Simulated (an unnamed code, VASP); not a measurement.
# CuF2 (CuF2 monolayer) in two plane-wave programs, part 2 of 2

Aim: how closely do two programs agree when they are given the same cell, functional and k mesh? The cell is taken from a series of runs on this material, whose earlier steps may have relaxed, scaled, displaced or heated it; both programs get it as it stands.

VASP 6.6.1 and the unnamed code.

So far: Set-up; the unnamed code: single point, r2SCAN, DFT+U.

### 3. VASP: single point, r2SCAN, DFT+U

Level of this step: r2SCAN, DFT+U (Cu d 3.9 eV), spin-polarised from a ferromagnetic start; plane waves and PAW (Cu, F) (VASP).

The same cell, functional, mesh and smearing now go to VASP, with its own data sets.

Lines of VASP's logs that name or quote its potential files are left out.

File INCAR:

```
SYSTEM = CuF2
PREC = Accurate
ENCUT = 580
EDIFF = 1E-06
NELM = 200
ISMEAR = -1
SIGMA = 0.03
LREAL = .FALSE.
ALGO = Normal
METAGGA = R2SCAN
LASPH = .TRUE.
NBANDS = 53
ISPIN = 2
MAGMOM = 0.83 0.83 0.83 0.08 0.08 0.08 0.08 0.08 0.08
LDAU = .TRUE.
LDAUTYPE = 2
LDAUL = 2 -1
LDAUU = 3.9 0
LDAUJ = 0 0
LDAUPRINT = 1
LMAXMIX = 4
LORBIT = 11
LWAVE = .FALSE.
LCHARG = .FALSE.
ISIF = 2
GGA_COMPAT = .FALSE.
LMIXTAU = .TRUE.
KPAR = 2
```

File POSCAR:

```
CuF2
1.0
    3.7327980000      0.0000000000      0.0000000000
    0.0000000000     11.1983940000      0.0000000000
    0.0000000000      0.0000000000     15.0000000000
Cu F
3 6
Direct
    0.0000000000      0.0000000000      0.5000000000
    0.0000000000      0.3333333333      0.5000000000
    0.0000000000      0.6666666667      0.5000000000
    0.5000000000      0.0000000000      0.5000000000
    0.5000000000      0.3333333333      0.5000000000
    0.5000000000      0.6666666667      0.5000000000
    0.0000000000      0.1666666667      0.5000000000
    0.0000000000      0.5000000000      0.5000000000
    0.0000000000      0.8333333333      0.5000000000
```

File KPOINTS:

```
Automatic mesh
0
Gamma
7 3 1
0 0 0
```

Potentials, in the order of the species: Cu and F (PBE family, release 64).

Started as:

```bash
$ mpirun -np 2 vasp_std
```

Numbers of over 12 decimals in the logs are rounded to 6 here.

What it wrote:

```text
[banner, memory and clock lines left out]
running    2 mpi-ranks, on    1 nodes
 distrk:  each k-point on    1 cores,    2 groups
 distr:  one band on    1 cores,    1 groups

 POSCAR found type information on POSCAR CuF
 POSCAR found :  2 types and       9 ions
|                                                                             |
|               ----> ADVICE to this user running VASP <----                  |
|                                                                             |
|     You enforced a specific xc type in the INCAR file but a different       |
|     [... a line on the potential file left out ...]
|     I HOPE YOU KNOW WHAT YOU ARE DOING!                                     |
|                                                                             |

 LDA part: xc-table for (None), standard interpolation
 POSCAR, INCAR and KPOINTS ok, starting setup
 FFT: planning ... GRIDC
 FFT: planning ... GRID_SOFT
 FFT: planning ... GRID
 WAVECAR not read
 entering main loop
       N       E                     dE             d eps       ncg     rms          rms(c)
DAV:   1     0.838122138205E+03    0.83812E+03   -0.29530E+04  1696   0.125E+03
DAV:   2     0.947656262523E+02   -0.74336E+03   -0.66597E+03  2096   0.320E+02
DAV:   3    -0.791124230887E+02   -0.17388E+03   -0.17093E+03  2384   0.182E+02
DAV:   4    -0.880648909964E+02   -0.89525E+01   -0.89343E+01  2288   0.561E+01
DAV:   5    -0.881925678467E+02   -0.12768E+00   -0.12760E+00  2281   0.687E+00    0.178E+01
DAV:   6    -0.729915398094E+02    0.15201E+02   -0.47581E+01  2648   0.101E+02    0.675E+00
DAV:   7    -0.657790475157E+02    0.72125E+01   -0.82587E+00  2580   0.213E+01    0.438E+00
DAV:   8    -0.687477622489E+02   -0.29687E+01   -0.84644E-01  2339   0.155E+01    0.266E+00
DAV:   9    -0.642221045949E+02    0.45257E+01   -0.14046E+00  2334   0.140E+01    0.158E+00
DAV:  10    -0.641687434317E+02    0.53361E-01   -0.31892E-01  2310   0.484E+00    0.712E-01
DAV:  11    -0.642214534680E+02   -0.52710E-01   -0.81414E-02  2216   0.297E+00    0.212E-01
DAV:  12    -0.638434419413E+02    0.37801E+00   -0.49252E-02  2246   0.209E+00    0.138E-01
DAV:  13    -0.632713386276E+02    0.57210E+00   -0.18758E-01  1779   0.300E+00    0.167E-01
DAV:  14    -0.632836224119E+02   -0.12284E-01   -0.77121E-02  1796   0.206E+00    0.173E-01
[...]
DAV:  32    -0.633097468424E+02   -0.11105E-03   -0.19701E-05  1658   0.369E-02    0.135E-03
DAV:  33    -0.633098052669E+02   -0.58425E-04   -0.16689E-05  1642   0.338E-02    0.889E-04
DAV:  34    -0.633098189212E+02   -0.13654E-04   -0.10820E-05  1634   0.268E-02    0.706E-04
DAV:  35    -0.633098044227E+02    0.14499E-04   -0.11423E-05  1634   0.282E-02    0.512E-04
DAV:  36    -0.633098112414E+02   -0.68187E-05   -0.75496E-06  1578   0.222E-02    0.499E-04
DAV:  37    -0.633098162430E+02   -0.50016E-05   -0.61083E-06  1578   0.204E-02    0.368E-04
DAV:  38    -0.633098176130E+02   -0.13700E-05   -0.27057E-06  1498   0.133E-02    0.290E-04
DAV:  39    -0.633098182797E+02   -0.66677E-06   -0.13381E-06  1394   0.887E-03
   1 F= -.63309818E+02 E0= -.63309818E+02  d E =-.446779E-10  mag=     3.0000
```

Parts of OUTCAR (step 3):

```text
ion  position               nearest neighbor table
   1  0.000  0.000  0.500-   4 1.87   4 1.87   9 1.87   7 1.87
   2  0.000  0.333  0.500-   7 1.87   5 1.87   5 1.87   8 1.87
   3  0.000  0.667  0.500-   9 1.87   6 1.87   6 1.87   8 1.87
   4  0.500  0.000  0.500-   1 1.87   1 1.87
   5  0.500  0.333  0.500-   2 1.87   2 1.87
   6  0.500  0.667  0.500-   3 1.87   3 1.87
   7  0.000  0.167  0.500-   2 1.87   1 1.87
   8  0.000  0.500  0.500-   2 1.87   3 1.87
   9  0.000  0.833  0.500-   3 1.87   1 1.87

  LATTYP: Found a simple orthorhombic cell.
 ALAT       =     3.7327980000
 B/A-ratio  =     3.0000000000
 C/A-ratio  =     4.0184333575

 Subroutine GETGRP returns: Found  8 space group operations
 (whereof  8 operations were pure point group operations)

The static configuration has the point symmetry D_2h.

 Found      8 irreducible k-points:

   k-points           NKPTS =      8   k-points in BZ     NKDIM =      8   number of bands    NBANDS=     53

   dimension x,y,z NGX =    30 NGY =   90 NGZ =  120
   dimension x,y,z NGXF=    60 NGYF=  180 NGZF=  240

   ENCUT  =  580.0 eV  42.63 Ry    6.53 a.u.   7.33 21.99 29.46*2*pi/ulx,y,z

   NELECT =      75.0000    total number of electrons

 k-points in reciprocal lattice and weights: Automatic mesh
   0.00000000  0.00000000  0.00000000       0.048
   0.14285714  0.00000000  0.00000000       0.095
   0.28571429  0.00000000  0.00000000       0.095
   0.42857143  0.00000000  0.00000000       0.095
   0.00000000  0.33333333  0.00000000       0.095
   0.14285714  0.33333333  0.00000000       0.190
   0.28571429  0.33333333  0.00000000       0.190
   0.42857143  0.33333333  0.00000000       0.190

atom =   1  type =  1  l = 2

 onsite density matrix

spin component  1

  0.9884 -0.0000 -0.0000  0.0000  0.0000
 -0.0000  0.9811  0.0000 -0.0000 -0.0000
 -0.0000  0.0000  0.9679  0.0000  0.0000
  0.0000 -0.0000  0.0000  0.9811  0.0000
  0.0000 -0.0000  0.0000  0.0000  1.0373

spin component  2

  0.9883 -0.0000  0.0000  0.0000 -0.0000
 -0.0000  0.9798 -0.0000 -0.0000 -0.0000
  0.0000 -0.0000  0.9599  0.0000 -0.0001
  0.0000 -0.0000  0.0000  0.9798 -0.0000
 -0.0000 -0.0000 -0.0001 -0.0000  0.1972

 occupancies and eigenvectors

  o =  0.1972  v =  0.0000  0.0000  0.0000  0.0000  0.0000  0.0000  0.0000 -0.0001 -0.0000 -1.0000      0.0000  0.0000  0.0000  0.0000  0.0000  0.0000  0.0000  0.0000  0.0000  0.0000
  o =  0.9599  v =  0.0000  0.0000  0.0000  0.0000  0.0000  0.0000 -0.0000 -1.0000  0.0000  0.0001      0.0000  0.0000  0.0000  0.0000  0.0000  0.0000  0.0000  0.0000  0.0000  0.0000
  o =  0.9679  v =  0.0000 -0.0000  1.0000 -0.0000 -0.0000  0.0000  0.0000  0.0000  0.0000  0.0000      0.0000  0.0000  0.0000  0.0000  0.0000  0.0000  0.0000  0.0000  0.0000  0.0000
  o =  0.9798  v =  0.0000  0.0000  0.0000  0.0000  0.0000  0.0000  0.0000 -0.0000  1.0000  0.0000      0.0000  0.0000  0.0000  0.0000  0.0000  0.0000  0.0000  0.0000  0.0000  0.0000
  o =  0.9798  v =  0.0000  0.0000  0.0000  0.0000  0.0000  0.0000 -1.0000  0.0000  0.0000  0.0000      0.0000  0.0000  0.0000  0.0000  0.0000  0.0000  0.0000  0.0000  0.0000  0.0000
  o =  0.9811  v =  0.0000 -0.0000 -0.0000 -1.0000 -0.0000  0.0000  0.0000  0.0000  0.0000  0.0000      0.0000  0.0000  0.0000  0.0000  0.0000  0.0000  0.0000  0.0000  0.0000  0.0000
  o =  0.9811  v =  0.0000  1.0000  0.0000 -0.0000 -0.0000  0.0000  0.0000  0.0000  0.0000  0.0000      0.0000  0.0000  0.0000  0.0000  0.0000  0.0000  0.0000  0.0000  0.0000  0.0000
  o =  0.9883  v =  0.0000  0.0000  0.0000  0.0000  0.0000  1.0000  0.0000  0.0000  0.0000  0.0000      0.0000  0.0000  0.0000  0.0000  0.0000  0.0000  0.0000  0.0000  0.0000  0.0000
  o =  0.9884  v =  1.0000  0.0000  0.0000  0.0000  0.0000  0.0000  0.0000  0.0000  0.0000  0.0000      0.0000  0.0000  0.0000  0.0000  0.0000  0.0000  0.0000  0.0000  0.0000  0.0000
  o =  1.0373  v =  0.0000 -0.0000 -0.0000 -0.0000 -1.0000  0.0000  0.0000  0.0000  0.0000  0.0000      0.0000  0.0000  0.0000  0.0000  0.0000  0.0000  0.0000  0.0000  0.0000  0.0000

atom =   2  type =  1  l = 2

 onsite density matrix

spin component  1

  0.9884  0.0000  0.0000 -0.0000  0.0000
  0.0000  0.9811 -0.0000 -0.0000  0.0000
  0.0000 -0.0000  0.9679  0.0000  0.0000
 -0.0000 -0.0000  0.0000  0.9811  0.0000
  0.0000  0.0000  0.0000  0.0000  1.0373

spin component  2

  0.9883 -0.0000 -0.0000  0.0000 -0.0000
 -0.0000  0.9798 -0.0000 -0.0000 -0.0000
 -0.0000 -0.0000  0.9599  0.0000 -0.0001
  0.0000 -0.0000  0.0000  0.9798 -0.0000
 -0.0000 -0.0000 -0.0001 -0.0000  0.1972

 occupancies and eigenvectors

  o =  0.1972  v =  0.0000  0.0000  0.0000  0.0000  0.0000  0.0000 -0.0000 -0.0001  0.0000 -1.0000      0.0000  0.0000  0.0000  0.0000  0.0000  0.0000  0.0000  0.0000  0.0000  0.0000
  o =  0.9599  v =  0.0000  0.0000  0.0000  0.0000  0.0000  0.0000 -0.0000 -1.0000 -0.0000  0.0001      0.0000  0.0000  0.0000  0.0000  0.0000  0.0000  0.0000  0.0000  0.0000  0.0000
[...]
o =  0.9798  v =  0.0000  0.0000  0.0000  0.0000  0.0000  0.0000  1.0000 -0.0000  0.0000 -0.0000      0.0000  0.0000  0.0000  0.0000  0.0000  0.0000  0.0000  0.0000  0.0000  0.0000
  o =  0.9811  v =  0.0000 -0.0000 -0.0000 -1.0000 -0.0000  0.0000  0.0000  0.0000  0.0000  0.0000      0.0000  0.0000  0.0000  0.0000  0.0000  0.0000  0.0000  0.0000  0.0000  0.0000
  o =  0.9811  v =  0.0000  1.0000  0.0000 -0.0000  0.0000  0.0000  0.0000  0.0000  0.0000  0.0000      0.0000  0.0000  0.0000  0.0000  0.0000  0.0000  0.0000  0.0000  0.0000  0.0000
  o =  0.9883  v =  0.0000  0.0000  0.0000  0.0000  0.0000  1.0000  0.0000  0.0000  0.0000  0.0000      0.0000  0.0000  0.0000  0.0000  0.0000  0.0000  0.0000  0.0000  0.0000  0.0000
  o =  0.9884  v =  1.0000  0.0000  0.0000  0.0000  0.0000  0.0000  0.0000  0.0000  0.0000  0.0000      0.0000  0.0000  0.0000  0.0000  0.0000  0.0000  0.0000  0.0000  0.0000  0.0000
  o =  1.0373  v =  0.0000 -0.0000  0.0000  0.0000  1.0000  0.0000  0.0000  0.0000  0.0000  0.0000      0.0000  0.0000  0.0000  0.0000  0.0000  0.0000  0.0000  0.0000  0.0000  0.0000

 average (electrostatic) potential at core
       1 -81.6646       2 -81.6646       3 -81.6646       4 -87.3986       5 -87.3986
       6 -87.3986       7 -87.3985       8 -87.3985       9 -87.3985

 E-fermi :  -5.1569

 spin component 1
 k-point     1 :       0.0000    0.0000    0.0000
  band No.  band energies     occupation
    ...
     35      -7.6352      1.00000
     36      -7.4553      1.00000
     37      -7.4553      1.00000
     38      -7.3305      1.00000
     39      -7.3305      1.00000
     40      -0.7493      0.00000
     41       0.8720      0.00000
     42       0.8720      0.00000
     43       1.0235      0.00000
     44       1.4102      0.00000
    ...

 k-point     2 :       0.1429    0.0000    0.0000
  band No.  band energies     occupation
    ...
     35      -7.5542      1.00000
     36      -7.4474      1.00000
     37      -7.4474      1.00000
     38      -7.1850      1.00000
     39      -7.1850      1.00000
     40      -0.4053      0.00000
     41       1.1119      0.00000
     42       1.1119      0.00000
     43       1.1993      0.00000
     44       1.6385      0.00000
    ...

 k-point     3 :       0.2857    0.0000    0.0000
  band No.  band energies     occupation
    ...
     35      -7.3836      1.00000
     36      -7.3777      1.00000
     37      -7.3777      1.00000
     38      -6.6108      1.00000
     39      -6.6108      1.00000
     40       0.4970      0.00000
     41       1.7047      0.00000
     42       1.8138      0.00000
     43       1.8138      0.00000
     44       2.3154      0.00000
    ...

 k-point     4 :       0.4286    0.0000    0.0000
  band No.  band energies     occupation
    ...
     35      -7.2559      1.00000
     36      -7.0845      1.00000
     37      -7.0845      1.00000
     38      -6.1671      1.00000
     39      -6.1671      1.00000
     40       1.6212      0.00000
     41       2.3990      0.00000
     42       2.8078      0.00000
     43       2.8078      0.00000
     44       2.8175      0.00000
    ...

 k-point     5 :       0.0000    0.3333    0.0000
  band No.  band energies     occupation
    ...
     35      -7.6636      1.00000
     36      -7.5844      1.00000
     37      -7.4616      1.00000
     38      -7.3151      1.00000
     39      -7.2488      1.00000
     40      -0.5383      0.00000
     41       0.0439      0.00000
     42       1.1302      0.00000
     43       1.4432      0.00000
     44       1.5484      0.00000
    ...

 k-point     6 :       0.1429    0.3333    0.0000
  band No.  band energies     occupation
    ...
     35      -7.4665      1.00000
     36      -7.3868      1.00000
     37      -7.3109      1.00000
     38      -7.3031      1.00000
     39      -7.1897      1.00000
     40      -0.2153      0.00000
     41       0.3219      0.00000
     42       1.3032      0.00000
     43       1.6060      0.00000
     44       1.7760      0.00000
    ...

  Total       -0.4892277     -0.4859936     -0.2900753     -0.0000000      0.0000000      0.0000000
  in kB       -1.2500868     -1.2418229     -0.7412075     -0.0000000      0.0000000      0.0000000
  external PRESSURE =      -1.0777057 kB  Pullay stress =       0.0000000 kB

  energy-cutoff  :      580.00
  volume of cell :      627.02
      direct lattice vectors                 reciprocal lattice vectors
     3.732798000  0.000000000  0.000000000     0.267895557  0.000000000  0.000000000
     0.000000000 11.198394000  0.000000000     0.000000000  0.089298519  0.000000000
     0.000000000  0.000000000 15.000000000     0.000000000  0.000000000  0.066666667

 POSITION                                       TOTAL-FORCE (eV/Angst)
 -----------------------------------------------------------------------------------
      0.00000      0.00000      7.50000         0.000000     -0.000000      0.000000
      0.00000      3.73280      7.50000        -0.000000     -0.000000     -0.000000
      0.00000      7.46560      7.50000         0.000000      0.000000     -0.000000
      1.86640      0.00000      7.50000        -0.000000     -0.000000      0.000000
      1.86640      3.73280      7.50000        -0.000000     -0.000000      0.000000
      1.86640      7.46560      7.50000        -0.000000      0.000000     -0.000000
      0.00000      1.86640      7.50000        -0.000000     -0.000000      0.000000
      0.00000      5.59920      7.50000        -0.000000     -0.000000      0.000000
      0.00000      9.33199      7.50000        -0.000000     -0.000000      0.000000
 -----------------------------------------------------------------------------------
    total drift:                               -0.000000      0.000000      0.000000

  FREE ENERGIE OF THE ION-ELECTRON SYSTEM (eV)
  ---------------------------------------------------
  free  energy   TOTEN  =       -63.3098182797 eV

  energy  without entropy=      -63.3098182797  energy(sigma->0) =      -63.30981828

 total charge
# of ion       s       p       d       tot
------------------------------------------
    1        0.319   0.368   9.042   9.729
    2        0.319   0.368   9.042   9.729
    3        0.319   0.368   9.042   9.729
    4        1.730   4.409   0.000   6.138
    5        1.730   4.409   0.000   6.138
    6        1.730   4.409   0.000   6.138
    7        1.730   4.409   0.000   6.138
    8        1.730   4.409   0.000   6.138
    9        1.730   4.409   0.000   6.138
--------------------------------------------------
tot         11.334  27.557  27.126  66.017

 magnetization (x)
# of ion       s       p       d       tot
------------------------------------------
    1        0.007   0.009   0.851   0.867
    2        0.007   0.009   0.851   0.867
    3        0.007   0.009   0.851   0.867
    4        0.006   0.066   0.000   0.071
    5        0.006   0.066   0.000   0.071
    6        0.006   0.066   0.000   0.071
    7        0.006   0.066   0.000   0.071
    8        0.006   0.066   0.000   0.071
    9        0.006   0.066   0.000   0.071
--------------------------------------------------
tot          0.055   0.420   2.553   3.028

[... 6 further parts left out ...]
```

### 4. Side by side

Known differences besides the potentials themselves: VASP starts from the moments at which the unnamed code ended; U acts on the PAW sphere in VASP and on atomic orbitals in the unnamed code, so only states and trends compare; VASP keeps PBE cores, the unnamed code makes them for the functional; the data sets hold 99 valence electrons in the unnamed code (on its default PAW (the set named soft_2) files) and 75 in VASP; the cutoff is 500 eV in the unnamed code and 580 eV in VASP; site moments are counted in spheres of each program's own size. Total energies have different zeros and are not compared.

The two programs side by side:

```tsv
quantity	unnamed code	VASP	difference
gap on the k mesh (eV)	1.667	2.065	-0.398
total moment (μB)	3.00	3.00	0.00
moment on Cu1 (μB)	0.83	0.87	-0.04
moment on Cu2 (μB)	0.83	0.87	-0.04
moment on Cu3 (μB)	0.83	0.87	-0.04
moment on F4 (μB)	0.08	0.07	+0.01
moment on F5 (μB)	0.08	0.07	+0.01
moment on F6 (μB)	0.08	0.07	+0.01
moment on F7 (μB)	0.08	0.07	+0.01
moment on F8 (μB)	0.08	0.07	+0.01
```

A gap on the mesh is an upper bound, since the band edges may lie between its points. Where the cell holds vacuum, a pressure given here is an average over it and none of the material.

### 5. Outcome

```json
{
  "difference in gap on the k mesh (single point, r2SCAN, DFT+U)": "-0.40 eV"
}
```

**Reading.** The difference in gap on the k mesh is -0.40 eV (single point, r2SCAN, DFT+U). The data sets hold unlike numbers of valence electrons (99 in the unnamed code and 75 in VASP), so part of the differences may come from the potentials. What causes the difference of the single point, r2SCAN, DFT+U pair stays open here. How closely two codes agree says nothing of how well the functional describes the real material.

[Lines on the potential files, build, host, timing and source positions are cut from VASP's logs without a mark.]

[Logs are printed without paths, hosts, clocks, repeated set-up lines and the standing remarks that a program may print on its own settings, such as how far it seeks lower states.]

[Hosts, paths, dates, database ids (printed as entryN), source tags and the programs' standing remarks are cut or masked in the printed files.]

[VASP runs that did not converge can be left out without a line of their own.]
